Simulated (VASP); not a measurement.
# CaGdAlO4 in VASP: a series of runs, part 2 of 2

VASP 6.6.1. Earlier steps stand in the parts before.

## (3) Single point, PBEsol, collinear spin, ferromagnetic start

File INCAR:

```
SYSTEM = CaGdAlO4
  ALGO = Normal
  EDIFF = 1E-6
  ENCUT = 520
  GGA = PS
  GGA_COMPAT = .FALSE.
  ISIF = 2
  ISMEAR = 0
  ISPIN = 2
  LASPH = .TRUE.
  LCHARG = .TRUE.
  LELF = .TRUE.
  LMAXMIX = 6
  LORBIT = 11
  LREAL = .FALSE.
  LVHAR = .TRUE.
  LWAVE = .FALSE.
  MAGMOM = 0 0 0 0 7.45 7.45 0 0 0 0 0 0 0 0
  NBANDS = 72
  NELM = 200
  PREC = Accurate
  SIGMA = 0.1
```

File KPOINTS:

```
k-points
0
G
  1 1 1
  0 0 0
```

File POSCAR:

```
CaGdAlO4
1.0
    5.7718324461      0.0000000000      0.0000000000
    0.0000000000      5.7718324461      0.0000000000
    0.0000000000      0.0000000000      5.7718324461
Al Ca Gd O
2 2 2 8
Direct
    0.7354458120      0.8028479765      0.2904788065
    0.3905986567      0.4595718994      0.6134942469
    0.3506253896      0.3156858791      0.0461047687
    0.9152987460      0.8126407071      0.8691473716
    0.8597125863      0.3015808266      0.4320445930
    0.3178129333      0.9568366808      0.5397188898
    0.5713223713      0.2168186640      0.6952235772
    0.5739754282      0.0583991312      0.2502997122
    0.6580199677      0.6582082961      0.5546507162
    0.0913240301      0.1707035000      0.7483086247
    0.2552698842      0.6596626003      0.8112387260
    0.7470156212      0.5685035092      0.1124055499
   -0.0091513398      0.9498158602      0.3188432820
    0.2093503253      0.4189697159      0.3832874604
```

Potentials or basis: VASP PAW PBE potentials, release 64 (Al, Ca_sv, Gd, O).

Run with:

```
$ cat potpaw_PBE.64/Al/POTCAR potpaw_PBE.64/Ca_sv/POTCAR potpaw_PBE.64/Gd/POTCAR potpaw_PBE.64/O/POTCAR > POTCAR
$ mpirun -np 1 vasp_gam > vasp.out
```

OUTCAR:

```text
SYSTEM = CaGdAlO4
   EDIFF = 1E-6
   ENCUT = 520
   GGA = PS
   ISIF = 2
   ISMEAR = 0
   ISPIN = 2
   LASPH = .TRUE.
   LORBIT = 11
   LREAL = .FALSE.
   NELM = 200
   PREC = Accurate

 ion  position               nearest neighbor table
   1  0.735  0.803  0.290-  12 1.70  13 1.71   8 1.76   9 1.79   4 2.64   6 2.94   5 3.08   5 3.09

   2  0.391  0.460  0.613-  14 1.71  11 1.80   7 1.81   9 1.95  10 2.52   3 2.64   6 2.93   6 2.96
                             5 3.04   5 3.36
   3  0.351  0.316  0.046-  14 2.19   8 2.29  10 2.43   7 2.46  11 2.47   2 2.64
   4  0.915  0.813  0.869-  11 2.18  12 2.21  10 2.41   9 2.51   1 2.64   6 3.12
   5  0.860  0.302  0.432-  14 2.15  13 2.26   7 2.31  10 2.39   8 2.41   9 2.47  12 2.49   2 3.04
                             1 3.08   1 3.09   2 3.36   6 3.37
   6  0.318  0.957  0.540-  10 2.16  13 2.28   7 2.28   8 2.31  11 2.35   9 2.61   2 2.93   1 2.94
                             2 2.96   4 3.12   5 3.37
   7  0.571  0.217  0.695-   2 1.81   6 2.28   5 2.31   3 2.46
   8  0.574  0.058  0.250-   1 1.76   3 2.29   6 2.31   5 2.41
   9  0.658  0.658  0.555-   1 1.79   2 1.95   5 2.47   4 2.51   6 2.61
[... 384 lines left out ...]
      3.29758      1.25144      4.01271        -1.321699      1.266759      0.030720
      3.31289      0.33707      1.44469        -0.967781     -0.412087     -0.372880
      3.79798      3.79907      3.20135        -1.031041      0.324889     -0.133474
      0.52711      0.98527      4.31911         0.237621     -0.420204      0.192132
      1.47338      3.80746      4.68233         0.772565     -0.669690     -0.938710
      4.31165      3.28131      0.64879         0.218760     -0.700088     -0.256035
      5.71901      5.48218      1.84031         1.587996      0.049357     -0.131738
      1.20834      2.41822      2.21227         1.141497      0.592806     -0.866441
 -----------------------------------------------------------------------------------
    total drift:                                0.000194      0.000473     -0.000015

  FREE ENERGIE OF THE ION-ELECTRON SYSTEM (eV)
  ---------------------------------------------------
  free  energy   TOTEN  =      -118.8880013739 eV

  energy  without entropy=     -118.8880013739  energy(sigma->0) =     -118.88800137

 total charge

# of ion       s       p       d       f       tot
--------------------------------------------------
    1        0.383   0.523   0.000   0.000   0.905
    2        0.355   0.458   0.000   0.000   0.813
    3        2.032   5.874   0.292   0.000   8.198
    4        2.032   5.873   0.308   0.000   8.212
    5        2.024   5.661   0.501   7.050  15.236
    6        2.027   5.649   0.565   7.054  15.295
    7        1.546   3.515   0.000   0.000   5.060
    8        1.547   3.530   0.000   0.000   5.077
    9        1.539   3.537   0.000   0.000   5.077
   10        1.548   3.454   0.000   0.000   5.002
   11        1.549   3.494   0.000   0.000   5.043
   12        1.550   3.505   0.000   0.000   5.054
   13        1.548   3.553   0.000   0.000   5.101
   14        1.556   3.561   0.000   0.000   5.116
--------------------------------------------------
tot         21.235  52.185   1.666  14.104  89.191

 magnetization (x)

# of ion       s       p       d       f       tot
--------------------------------------------------
    1        0.000  -0.000   0.000   0.000   0.000
    2        0.000   0.001   0.000   0.000   0.001
    3       -0.000   0.000   0.003   0.000   0.003
    4       -0.000   0.000   0.003   0.000   0.003
    5       -0.005  -0.074   0.040   6.809   6.769
    6       -0.004  -0.074   0.050   6.792   6.765
    7       -0.001   0.007   0.000   0.000   0.006
    8       -0.001   0.005   0.000   0.000   0.004
    9        0.000   0.001   0.000   0.000   0.001
   10       -0.001   0.013   0.000   0.000   0.013
   11       -0.000  -0.003   0.000   0.000  -0.004
   12       -0.000  -0.002   0.000   0.000  -0.002
   13       -0.001   0.001   0.000   0.000  -0.000
   14       -0.000   0.002   0.000   0.000   0.002
--------------------------------------------------
tot         -0.014  -0.123   0.095  13.602  13.560
```

Run time: 10 min. Hardware: 1 thread of Intel Xeon 8481C, shared host; peak memory 0.43 GiB.

What came out:

```yaml
Free_energy: -118.8880 eV
Pressure: 4.8 GPa
Largest_force: 1.831 eV/Å
Net_moment: 14.00 μB per cell
Site_moments: Al +0.00; Ca +0.00; Gd +6.77, +6.76; O +0.01, +0.00, -0.00 (each value once) μB
Valence_electrons_inside_the_program's_atomic_spheres: Al 0.91, 0.81; Ca 8.20, 8.21; Gd 15.24, 15.29; O 5.06, 5.08, 5.00, 5.04, 5.05, 5.10, 5.12 (each value once)
```

Forces in eV/Å, atoms in the order of the input:
```
Al  -0.761 -0.329  1.393
Al   0.970  0.798  0.741
Ca   0.317 -0.133  0.140
Ca  -0.385 -0.030 -0.506
Gd  -0.805 -0.489  0.301
Gd   0.027  0.152  0.408
O   -1.322  1.267  0.031
O   -0.968 -0.412 -0.373
O   -1.031  0.325 -0.133
O    0.238 -0.420  0.192
O    0.773 -0.670 -0.939
O    0.219 -0.700 -0.256
O    1.588  0.049 -0.132
O    1.141  0.593 -0.866
```

Stress tensor (GPa, compression positive):
```
 4.97 -0.72 -5.87
-0.72  0.32  1.21
-5.87  1.21  9.14
```

Caveat: the k points lie up to 1.09 Å⁻¹ apart, too coarse for converged energies, forces and pressures; the PAW data sets were made with another functional, which shifts forces and pressure a little. The state reached can hang on the start; a lower one may exist.
